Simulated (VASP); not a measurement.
Wanted: the native input for a VASP 6.6.1 run.

```
Task                   : nmr shielding
Functional             : PBEsol
Potentials or basis    : VASP PAW PBE potentials, release 64 (Ga_d, P)
Cutoff                 : 500 eV
k mesh                 : 7 × 7 × 7
Occupations            : gaussian, width 0.01 eV
Spin                   : no spin polarisation
Isolated               : no
Further INCAR settings : ALGO = Normal; EDIFF = 1e-08
```

The structure of GaP lies in POSCAR:

```
GaP
1.0
    0.0000000000      2.7252500000      2.7252500000
    2.7252500000      0.0000000000      2.7252500000
    2.7252500000      2.7252500000      0.0000000000
Ga P
1 1
Direct
    0.0000000000      0.0000000000      0.0000000000
    0.7500000000      0.7500000000      0.7500000000
```

One way to write it, as run:

INCAR

```
SYSTEM = GaP
GGA = PS ; PREC = Accurate
ENCUT = 500 ; EDIFF = 1E-8
LREAL = .False. ; LASPH = .True.
ALGO = Normal ; NELM = 120
LWAVE = .False. ; LCHARG = .False.
LCHIMAG = .True. ; LNMR_SYM_RED = .True.
NLSPLINE = .True. ; ISMEAR = 0
SIGMA = 0.01 ; KPAR = 2
```

KPOINTS

```
k-points
0
Gamma
  7 7 7
```

Potentials or basis: VASP PAW PBE potentials, release 64 (Ga_d, P).

Run with:

```bash
$ cat potpaw_PBE.64/Ga_d/POTCAR potpaw_PBE.64/P/POTCAR > POTCAR
$ mpirun -np 2 vasp_std > vasp.out
```

Run time: 2.2 min on 2 MPI ranks on Intel(R) Xeon(R) Platinum 8259CL CPU @ 2.50GHz (Skylake/Cascade Lake) (shared host), peak memory 0.19 GiB a rank.
